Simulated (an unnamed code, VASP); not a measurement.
# Cross-check of ZrO2 between VASP and the unnamed code, part 2 of 2

Aim: how closely do two programs agree when they are given the same cell, functional and k mesh? The structure shown is the start of the unnamed-code relaxation below; VASP solves that cell, so the two are compared at the walk's first step.

VASP 6.6.1 and the unnamed code.

So far. Step 3 (VASP: single point, PBE, start cell, pair 1): The run ends at a pressure of 24.15 GPa, with forces up to 0.12 eV/Å.

## Step 6: VASP: single point, PBE, start cell, pair 2

Level of this step: PBE; plane waves and PAW (O, Zr_sv) (VASP).

The same cell, functional and mesh now go to VASP, with its own data sets.

The input, INCAR:

```
SYSTEM = ZrO2
PREC = Accurate
ENCUT = 520
EDIFF = 1E-06
NELM = 120
ISMEAR = 0
SIGMA = 0.01
LREAL = .FALSE.
ALGO = Normal
GGA = PE
NBANDS = 30
LASPH = .TRUE.
LORBIT = 11
LWAVE = .FALSE.
LCHARG = .FALSE.
ISIF = 2
GGA_COMPAT = .FALSE.
EFERMI = MIDGAP
KPAR = 2
```

The input, POSCAR:

```
ZrO2
1.0
    3.5393560000      0.0000000000      0.0000000000
    0.0000000000      3.5393560000      0.0000000000
    0.0000000000      0.0000000000      5.0877550000
O Zr
4 2
Direct
    0.0000000000      0.5000000000      0.2068277659
    0.0000000000      0.5000000000      0.7068276676
    0.5000000000      0.0000000000      0.2931721358
    0.5000000000      0.0000000000      0.7931722341
    0.0000000000      0.0000000000      0.0000000000
    0.5000000000      0.5000000000      0.4999999017
```

The input, KPOINTS:

```
Automatic mesh
0
Gamma
8 8 6
0 0 0
```

PAW data sets: O and Zr_sv (PBE family, release 64).

Run with:

```console
> mpirun -np 2 vasp_std
```

Numbers of over 12 decimals in the logs are rounded to 6 here.

What it wrote:

```text
[... set-up lines as in an earlier step ...]
 entering main loop
       N       E                     dE             d eps       ncg     rms          rms(c)
DAV:   1     0.446698880166E+03    0.44670E+03   -0.27935E+04  3600   0.165E+03
DAV:   2    -0.402913541254E+02   -0.48699E+03   -0.47069E+03  4754   0.443E+02
DAV:   3    -0.677145757271E+02   -0.27423E+02   -0.27304E+02  5272   0.101E+02
DAV:   4    -0.691130144899E+02   -0.13984E+01   -0.13969E+01  5274   0.182E+01
[...]
DAV:  12    -0.570563252770E+02    0.25415E-04   -0.29475E-04  4278   0.122E-01    0.253E-02
DAV:  13    -0.570563292648E+02   -0.39878E-05   -0.31870E-05  4940   0.376E-02    0.137E-02
DAV:  14    -0.570563295337E+02   -0.26885E-06   -0.10650E-06  2614   0.692E-03
   1 F= -.57056330E+02 E0= -.57056330E+02  d E =0.000000E+00
```

Parts of OUTCAR (step 6):

```text
  Total        7.4205926      7.4205926      7.1697841      0.0000000      0.0000000     -0.0000000
  in kB      186.5410796    186.5410796    180.2361797      0.0000000      0.0000000     -0.0000000
  external PRESSURE =     184.4394463 kB  Pullay stress =       0.0000000 kB

 POSITION                                       TOTAL-FORCE (eV/Angst)
 -----------------------------------------------------------------------------------
      0.00000      1.76968      1.05229         0.000000     -0.000000      0.124475
      0.00000      1.76968      3.59617         0.000000      0.000000      0.124475
      1.76968      0.00000      1.49159         0.000000     -0.000000     -0.124475
      1.76968      0.00000      4.03547         0.000000     -0.000000     -0.124475
      0.00000      0.00000      0.00000         0.000000     -0.000000      0.000000
      1.76968      1.76968      2.54388         0.000000      0.000000      0.000000
 -----------------------------------------------------------------------------------
    total drift:                                0.000000      0.000000      0.001946

  FREE ENERGIE OF THE ION-ELECTRON SYSTEM (eV)
  ---------------------------------------------------
  free  energy   TOTEN  =       -57.0563295337 eV

  energy  without entropy=      -57.0563295337  energy(sigma->0) =      -57.05632953

[... 1 part as in an earlier step ...]

[... 2 further parts left out ...]
[key lines of the parts left out:]
E-fermi :   9.0932
```

The run ends at a pressure of 18.44 GPa, with forces up to 0.12 eV/Å.

## Step 7: Side by side

Forces (eV/Å; atoms numbered as in POSCAR):

```csv
atom,"unnamed code x, y, z","VASP x, y, z"
O1,"0.000, 0.000, 0.099","0.000, 0.000, 0.124"
O2,"0.000, 0.000, 0.099","0.000, 0.000, 0.124"
O3,"0.000, 0.000, -0.099","0.000, 0.000, -0.124"
O4,"0.000, 0.000, -0.099","0.000, 0.000, -0.124"
Zr5,"0.000, 0.000, 0.000","0.000, 0.000, 0.000"
Zr6,"0.000, 0.000, 0.000","0.000, 0.000, 0.000"
```

The forces differ by 12 meV/Å r.m.s., which is 20.2 % of the r.m.s. force of 0.059 eV/Å (both taken over all components).

## Step 8: unnamed code: relaxation, PBE

The two programs are compared at the cell with which this relaxation starts, whose forces are those of its first step. The cell compared in this pair holds 65.12 Å³, against 63.73 Å³ for the pair before.

The structure compared here is the start of the unnamed-code relaxation; VASP solves that cell, so the two are compared at the walk's first step.

The input, input.yaml:

```yaml
crystal:
  lattice:
    - [3.5594710517, 0.0, 0.0]
    - [0.0, 3.5594710517, 0.0]
    - [0.0, 0.0, 5.1397712946]
  atoms:
    - { symbol: O, position: [0.0, 0.5, 0.2019207464] }
    - { symbol: O, position: [0.0, 0.5, 0.7019207464] }
    - { symbol: O, position: [0.5, 0.0, 0.2980792536] }
    - { symbol: O, position: [0.5, 0.0, 0.7980792536] }
    - { symbol: Zr, position: [0.0, 0.0, 0.0] }
    - { symbol: Zr, position: [0.5, 0.5, 0.5] }
kpoints:
  mp_grid: { grid: [8, 8, 6] }
hamiltonian:
  xc: pbe
  pseudopotentials: { kind: paw, paw: { folder: soft_1 } }
scf:
  occupations: { method: fixed }
output:
  forces: true
  stress: true
  eigenvalues: true
relax:
  adjacent_minimum: "off"
  f_tol: 0.001
  max_steps: 60
  cell: { stress_tol: 0.01, fix: [volume] }
```

Run with:

```console
> dft run input.yaml --threads 4 --pin off --max-ram 16384MiB --backend cpu --events-out ev --progress --plain --runs-dir out
```

What it wrote:

```text
[...]
Crystal: 6 atoms, lattice volume = 65.120 Å³
Basis set: ecut = 420 eV, 1261 PW (Γ), exchange–correlation on 48×48×72 points (8 copies of the dense FFT grid, shifted against one another)
Bands: 30, of which v1, the nominal top of the filled ones, is band 24 counted from 1 (23 counted from 0)
Symmetry: 16 space group operations
[...]
k-points: 60 of 384
[...]
cell:  # Å, volume = 65.1200 Å³
    - [3.564820, 0, 0.0]
    - [0, 3.564820, 0.0]
    - [0.0, 0.0, 5.124359]
  atoms:
    - { symbol: O, position: [0, 0.500000, 0.206828] }
    - { symbol: O, position: [0, 0.500000, 0.706828] }
    - { symbol: O, position: [0.500000, 0, 0.293172] }
    - { symbol: O, position: [0.500000, 0, 0.793172] }
    - { symbol: Zr, position: [0, 0, 0] }
    - { symbol: Zr, position: [0.500000, 0.500000, 0.500000] }
[key lines of the parts left out:]
SCF converged after 5 iterations
Free energy (F): -10647.778544 eV
Fermi energy:    11.734029 eV
P = ⅓ Tr σ = 11.6748 GPa (116.748 kbar)
```

Wall time 15 s (4 threads of Arm Neoverse V1, shared host); peak memory 0.42 GiB.

## Step 9: VASP: single point, PBE, start cell, pair 3

The same cell, functional and mesh now go to VASP, with its own data sets.

INCAR is that of step 6.

The input, POSCAR:

```
ZrO2
1.0
    3.5594710000      0.0000000000      0.0000000000
    0.0000000000      3.5594710000      0.0000000000
    0.0000000000      0.0000000000      5.1397710000
O Zr
4 2
Direct
    0.0000000000      0.5000001405      0.2019206692
    0.0000000000      0.5000001405      0.7019207665
    0.5000001405      0.0000000000      0.2980792335
    0.5000001405      0.0000000000      0.7980793308
    0.0000000000      0.0000000000      0.0000000000
    0.5000001405      0.5000001405      0.5000000973
```

KPOINTS is that of step 6.

Run with:

```console
> mpirun -np 2 vasp_std
```

What it wrote:

```text
[... set-up lines as in an earlier step ...]
 entering main loop
       N       E                     dE             d eps       ncg     rms          rms(c)
DAV:   1     0.447566754825E+03    0.44757E+03   -0.27868E+04  3600   0.165E+03
DAV:   2    -0.402553293760E+02   -0.48782E+03   -0.47218E+03  4756   0.442E+02
DAV:   3    -0.678490574461E+02   -0.27594E+02   -0.27472E+02  5270   0.101E+02
DAV:   4    -0.692479267993E+02   -0.13989E+01   -0.13974E+01  5288   0.182E+01
[...]
DAV:  12    -0.571822421525E+02    0.38019E-04   -0.34720E-04  4296   0.132E-01    0.261E-02
DAV:  13    -0.571822468177E+02   -0.46651E-05   -0.35577E-05  5004   0.402E-02    0.139E-02
DAV:  14    -0.571822471795E+02   -0.36187E-06   -0.11348E-06  2714   0.701E-03
   1 F= -.57182247E+02 E0= -.57182247E+02  d E =0.000000E+00
```

Hardware: 2 MPI ranks of Intel Xeon Platinum 8259CL at 2.50GHz (Skylake/Cascade Lake), shared host.

Parts of OUTCAR (step 9):

```text
  Total        5.5553293      5.5553293      5.2578481      0.0000000      0.0000000      0.0000000
  in kB      136.6802299    136.6802299    129.3611678      0.0000000      0.0000000      0.0000000
  external PRESSURE =     134.2405425 kB  Pullay stress =       0.0000000 kB

 POSITION                                       TOTAL-FORCE (eV/Angst)
 -----------------------------------------------------------------------------------
      0.00000      1.77974      1.03783        -0.000000      0.000000      0.131686
      0.00000      1.77974      3.60771         0.000000      0.000000      0.131686
      1.77974      0.00000      1.53206         0.000000      0.000000     -0.131686
      1.77974      0.00000      4.10195        -0.000000      0.000000     -0.131686
      0.00000      0.00000      0.00000        -0.000000      0.000000      0.000000
      1.77974      1.77974      2.56989        -0.000000      0.000000      0.000000
 -----------------------------------------------------------------------------------
    total drift:                               -0.001924     -0.001924     -0.000806

  FREE ENERGIE OF THE ION-ELECTRON SYSTEM (eV)
  ---------------------------------------------------
  free  energy   TOTEN  =       -57.1822471795 eV

  energy  without entropy=      -57.1822471795  energy(sigma->0) =      -57.18224718

[... 1 part as in an earlier step ...]

[... 2 further parts left out ...]
[key lines of the parts left out:]
E-fermi :   8.8137
```

The run ends at a pressure of 13.42 GPa, with forces up to 0.13 eV/Å.

## Step 10: Side by side

Forces (eV/Å; atoms numbered as in POSCAR):

```csv
atom,"unnamed code x, y, z","VASP x, y, z"
O1,"0.000, 0.000, 0.106","0.000, 0.000, 0.132"
O2,"0.000, 0.000, 0.106","0.000, 0.000, 0.132"
O3,"0.000, 0.000, -0.106","0.000, 0.000, -0.132"
O4,"0.000, 0.000, -0.106","0.000, 0.000, -0.132"
Zr5,"0.000, 0.000, 0.000","0.000, 0.000, 0.000"
Zr6,"0.000, 0.000, 0.000","0.000, 0.000, 0.000"
```

The forces differ by 12 meV/Å r.m.s., which is 19.8 % of the r.m.s. force of 0.062 eV/Å (both taken over all components).

## Step 11: Outcome

```yaml
r_m_s_force_difference_single_point_pbe_start_cell_pair_1: 11 meV/Å
r_m_s_force_difference_single_point_pbe_start_cell_pair_2: 12 meV/Å
r_m_s_force_difference_single_point_pbe_start_cell_pair_3: 12 meV/Å
```

In words: The r.m.s. force difference is 12 meV/Å (single point, PBE, start cell, pair 3), at about the 12 meV/Å picked in this series as the mark of a large difference. What causes the difference of the single point, PBE, start cell, pair 3 pair stays open here. 12 further pairs of this series are not shown here. How closely two codes agree says nothing of how well the functional describes the real material.

[Lines on the potential files, build, host, timing and source positions are cut from VASP's logs without a mark.]

[Logs are printed without paths, hosts, clocks, repeated set-up lines and the standing remarks that a program may print on its own settings, such as how far it seeks lower states.]

[Hosts, paths, dates, database ids (printed as entryN), source tags and the programs' standing remarks are cut or masked in the printed files.]

[VASP runs that did not converge can be left out without a line of their own.]
